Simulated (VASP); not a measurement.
# BiAu2 (Fd-3m) in VASP: a series of runs

BiAu2 is run at these levels: PBEsol; tasks: single point.

Program: VASP 6.6.1. These are calculated values, not measurements. Logs are shortened: lines on timing, memory, paths and dates and some standing lists are left out, and cuts for length are marked.

**1. The cell of the first run**

Symmetry: Fd-3m, No. 227, cubic system. Conventional cell: a = 7.782 Å, b = 7.782 Å, c = 7.782 Å, α = 90.00°, β = 90.00°, γ = 90.00°. Bi (site symmetry -43m) has 12 Au at 3.23 Å and 4 Bi at 3.37 Å within 4.2 Å. Au (site symmetry -3m) has 6 Au at 2.75 Å and 6 Bi at 3.23 Å within 3.6 Å.

**2. Single point, PBEsol (19.64 Å³/atom)**

INCAR

```
PREC = Accurate ; ENCUT = 520
EDIFF = 1E-7 ; ISMEAR = 0
SIGMA = 0.1 ; LREAL = F
LASPH = T ; NELM = 100
ALGO = Fast ; ISIF = 2
LWAVE = F ; LCHARG = F
GGA = PS ; NBANDS = 46
```

KPOINTS

```
regular mesh
0
Gamma
  8 8 8
```

POSCAR

```
BiAu2
1.0
    0.0000000000      3.8911290645      3.8911290645
    3.8911290645      0.0000000000      3.8911290645
    3.8911290645      3.8911290645      0.0000000000
Bi Au
2 4
Direct
    0.5000000000      0.5000000000      0.5000000000
    0.7500000000      0.7500000000      0.7500000000
    0.1250000000      0.1250000000      0.1250000000
    0.6250000000      0.1250000000      0.1250000000
    0.1250000000      0.1250000000      0.6250000000
    0.1250000000      0.6250000000      0.1250000000
```

Potentials or basis: VASP PAW PBE potentials, release 64 (Bi_d, Au).

Launch:

```console
cat potpaw_PBE.64/Bi_d/POTCAR potpaw_PBE.64/Au/POTCAR > POTCAR
mpirun -np 1 vasp_std > vasp.out
```

OUTCAR:

```text
PREC = Accurate
   ENCUT = 520
   EDIFF = 1E-7
   ISMEAR = 0
   LREAL = F
   LASPH = T
   NELM = 100
   ISIF = 2
   GGA = PS

 ion  position               nearest neighbor table
   1  0.500  0.500  0.500-   3 3.23   5 3.23   6 3.23   3 3.23   4 3.23   5 3.23   3 3.23   4 3.23
                             6 3.23   4 3.23   5 3.23   6 3.23   2 3.37   2 3.37   2 3.37   2 3.37
   2  0.750  0.750  0.750-   4 3.23   5 3.23   6 3.23   3 3.23   4 3.23   6 3.23   3 3.23   4 3.23
                             5 3.23   3 3.23   5 3.23   6 3.23   1 3.37   1 3.37   1 3.37   1 3.37
   3  0.125  0.125  0.125-   4 2.75   5 2.75   6 2.75   5 2.75   6 2.75   4 2.75   1 3.23   2 3.23
                             1 3.23   2 3.23   1 3.23   2 3.23
   4  0.625  0.125  0.125-   3 2.75   5 2.75   6 2.75   3 2.75   5 2.75   6 2.75   2 3.23   1 3.23
                             1 3.23   2 3.23   2 3.23   1 3.23
   5  0.125  0.125  0.625-   3 2.75   3 2.75   4 2.75   6 2.75   6 2.75   4 2.75   1 3.23   2 3.23
                             1 3.23   2 3.23   1 3.23   2 3.23
   6  0.125  0.625  0.125-   3 2.75   5 2.75   3 2.75   4 2.75   5 2.75   4 2.75   2 3.23   1 3.23
                             2 3.23   2 3.23   1 3.23   1 3.23

  LATTYP: Found a face centered cubic cell.
 ALAT       =     7.7822581290

  Lattice vectors:

 A1 = (   0.0000000000,   3.8911290645,   3.8911290645)
 A2 = (   3.8911290645,   0.0000000000,   3.8911290645)
 A3 = (   3.8911290645,   3.8911290645,   0.0000000000)

Analysis of symmetry for initial positions (statically):
=====================================================================
 Subroutine PRICEL returns:
 Original cell was already a primitive cell.

 Routine SETGRP: Setting up the symmetry group for a
 face centered cubic supercell.

 Subroutine GETGRP returns: Found 48 space group operations
 (whereof 24 operations were pure point group operations)
 out of a pool of 48 trial point group operations.

The static configuration has the point symmetry T_d .
 The point group associated with its full space group is O_h .

Analysis of symmetry for dynamics (positions and initial velocities):
=====================================================================
 Subroutine PRICEL returns:
 Original cell was already a primitive cell.

 Routine SETGRP: Setting up the symmetry group for a
 face centered cubic supercell.

 Subroutine GETGRP returns: Found 48 space group operations
 (whereof 24 operations were pure point group operations)
 out of a pool of 48 trial point group operations.

The dynamic configuration has the point symmetry T_d .
 The point group associated with its full space group is O_h .

 Subroutine INISYM returns: Found 48 space group operations
 (whereof 24 operations are pure point group operations),
 and found     1 'primitive' translations

[... 111 lines left out ...]
   TEBEG  =    0.0;   TEEND  =   0.0 temperature during run
   PSTRESS=    0.0 pullay stress
   NELECT =      74.0000    total number of electrons
   NUPDOWN=      -1.0000    fix difference up-down
   EMIN   =  10.00;   EMAX   =-10.00  energy-range for DOS
   EFERMI =   0.00;   METHOD = LEGACY
   ISMEAR =     0;   SIGMA  =   0.10  broadening in eV -4-tet -1-fermi 0-gaus
   EFERMI_NEDOS =   21; number of points for ismear=-14 and -15
   IALGO  =     68    algorithm
   IMIX   =      4    mixing-type and parameters
     AMIX     =   0.40;   BMIX     =  1.00
     AMIX_MAG =   1.60;   BMIX_MAG =  1.00
  volume/ion in A,a.u.               =      19.64       132.53
  Fermi-wavevector in a.u.,A,eV,Ry     =   1.401952  2.649305 26.741830  1.965469
  Thomas-Fermi vector in A             =   2.524762
   LORBIT       =      0    0 simple, 1 ext, 2 COOP (PROOUT), +10 PAW based schemes
   GGA     = PS    functional components
   LHFCALC =     F    Hartree Fock is set to
   AEXX    =    0.0000 exact exchange contribution
   IVDW    =     0    specifies the selected vdW correction
   LEPSILON=     F    determine dielectric tensor
   LRPA    =     F    only Hartree local field effects (RPA)
 non-spin polarized calculation
 RMM-DIIS sequential band-by-band and
 Gauss-broadening in eV      SIGMA  =   0.10
  energy-cutoff  :      520.00
  volume of cell :      117.83
 maximum number of plane-waves:      3218
 NGX is ok and might be reduce to    42
   NGX = 21   NGY = 21   NGZ = 21

 number of electron      74.0000020 magnetization

 Free energy of the ion-electron system (eV)
  ---------------------------------------------------
  ext. energy  EPLUGINS =         0.00000000
  ---------------------------------------------------
  free energy    TOTEN  =       -24.49741597 eV

  energy without entropy =      -24.48735388  energy(sigma->0) =      -24.49238492

 E-fermi :  10.0539     XC(G=0): -12.3202

 val. band max:       10.0064359425   @ k =   0.2500   0.1250   0.0000
 cond. band min:      10.0551927159   @ k =   0.5000   0.1250   0.0000
 fundamental gap:      0.0487567735
 Fermi energy:        10.0539333430

 k-point     1 :       0.0000    0.0000    0.0000
  band No.  band energies     occupation
      1     -13.0401      2.00000
      2     -13.0401      2.00000
      3     -13.0401      2.00000
      4     -13.0186      2.00000
      5     -13.0186      2.00000
      6     -12.9289      2.00000
[... 1165 lines left out ...]
     45      16.3618      0.00000
     46      17.4669      0.00000

 [... further k-points ...]

------------------------ aborting loop because EDIFF is reached ----------------------------------------

  FORCE on cell =-STRESS in cart. coord.  units (eV):
  Direction    XX          YY          ZZ          XY          YZ          ZX
  --------------------------------------------------------------------------------------
  -------------------------------------------------------------------------------------
  Total        6.3939422      6.3939422      6.3939422      0.0000000     -0.0000000     -0.0000000
  in kB       86.9405508     86.9405508     86.9405508      0.0000000     -0.0000000     -0.0000000
  external PRESSURE =      86.9405508 kB  Pullay stress =       0.0000000 kB

 VOLUME and BASIS-vectors are now :
 -----------------------------------------------------------------------------
  energy-cutoff  :      520.00
  volume of cell :      117.83
      direct lattice vectors                 reciprocal lattice vectors
     0.000000000  3.891129064  3.891129064    -0.128497408  0.128497408  0.128497408
     3.891129064  0.000000000  3.891129064     0.128497408 -0.128497408  0.128497408
     3.891129064  3.891129064  0.000000000     0.128497408  0.128497408 -0.128497408

 POSITION                                       TOTAL-FORCE (eV/Angst)
 -----------------------------------------------------------------------------------
      3.89113      3.89113      3.89113         0.000000      0.000000      0.000000
      5.83669      5.83669      5.83669        -0.000000     -0.000000      0.000000
      0.97278      0.97278      0.97278        -0.000000     -0.000000     -0.000000
      0.97278      2.91835      2.91835        -0.000000     -0.000000     -0.000000
      2.91835      2.91835      0.97278        -0.000000     -0.000000     -0.000000
      2.91835      0.97278      2.91835        -0.000000     -0.000000     -0.000000
 -----------------------------------------------------------------------------------
    total drift:                               -0.000000     -0.000000      0.000000

  FREE ENERGIE OF THE ION-ELECTRON SYSTEM (eV)
  ---------------------------------------------------
  free  energy   TOTEN  =       -24.4974159675 eV

  energy  without entropy=      -24.4873538824  energy(sigma->0) =      -24.49238492
```

stdout:

```text
POSCAR found type information on POSCAR BiAu
 POSCAR found :  2 types and       6 ions
 scaLAPACK will be used
 -----------------------------------------------------------------------------
|                                                                             |
|                                                                             |
|     You enforced a specific xc type in the INCAR file but a different       |
|     I HOPE YOU KNOW WHAT YOU ARE DOING!                                     |
|                                                                             |
 -----------------------------------------------------------------------------

 LDA part: xc-table for (Slater+PW92), standard interpolation
 POSCAR, INCAR and KPOINTS ok, starting setup
 FFT: planning ... GRIDC
 FFT: planning ... GRID_SOFT
 FFT: planning ... GRID
 WAVECAR not read
 entering main loop
```

It took 1.7 min on 1 thread of Intel Xeon 6975P-C (Granite Rapids), shared host; peak memory 0.32 GiB.

What came out:

```yaml
Free_energy: -24.4974 eV
Pressure: 8.7 GPa
Band_gap_on_the_k_mesh: zero (bands 37 and 38 overlap by 2.26 eV)
```

Caveat: the cell stands under pressure; the PAW data sets were made with another functional, which shifts forces and pressure a little; spin-orbit coupling is left out, which moves the levels of the heavy elements.

**3. Single point, PBEsol (20.27 Å³/atom)**

This run uses another cell than the first one, of 20.27 Å³/atom.

INCAR

```
  PREC = Accurate
  ENCUT = 520
  EDIFF = 1E-7
  ISMEAR = 0
  SIGMA = 0.1
  LREAL = False
  LASPH = True
  NELM = 60
  ALGO = Fast
  ISIF = 2
  LWAVE = False
  LCHARG = False
  GGA = PS
  NBANDS = 46
```

KPOINTS is that of step 2.

Changes to POSCAR since step 2:

```diff
@@ -2,5 +2,5 @@
 1.0
-    0.0000000000      3.8911290645      3.8911290645
-    3.8911290645      0.0000000000      3.8911290645
-    3.8911290645      3.8911290645      0.0000000000
+    0.0000000000      3.9320913280      3.9320913280
+    3.9320913280      0.0000000000      3.9320913280
+    3.9320913280      3.9320913280      0.0000000000
 Bi Au
```

Potentials or basis: VASP PAW PBE potentials, release 64 (Bi_d, Au).

Launch:

```console
cat potpaw_PBE.64/Bi_d/POTCAR potpaw_PBE.64/Au/POTCAR > POTCAR
mpirun -np 1 vasp_std > vasp.out
```

Wall time 96 s (1 thread of Intel Xeon 6975P-C (Granite Rapids), shared host); peak memory 0.33 GiB.

It converged, with:

```
Free energy            : -24.6454 eV
Pressure               : 3.8 GPa
Band gap on the k mesh : zero (bands 37 and 38 overlap by 2.18 eV)
```

Levels at points of the mesh, in eV from the Fermi level:
| k point | band 35 | band 36 | band 37 | band 38 | band 39 | band 40 |
| --- | --- | --- | --- | --- | --- | --- |
| (0.00, 0.00, 0.00) | -1.58 | -1.58 | 0.08 | 0.09 | 0.09 | 0.09 |
| (0.50, 0.00, 0.00) | -1.97 | -1.58 | 0.36 | 0.71 | 0.71 | 2.36 |
| (0.50, 0.50, 0.00) | -1.42 | -1.42 | 1.36 | 1.36 | 3.19 | 3.19 |

Caveat: the cell stands under pressure; the PAW data sets were made with another functional, which shifts forces and pressure a little; spin-orbit coupling is left out, which moves the levels of the heavy elements.

(Continued in part 2 of 2.)

The gap in the log of VASP goes by the Fermi energy; the results here count the filled bands.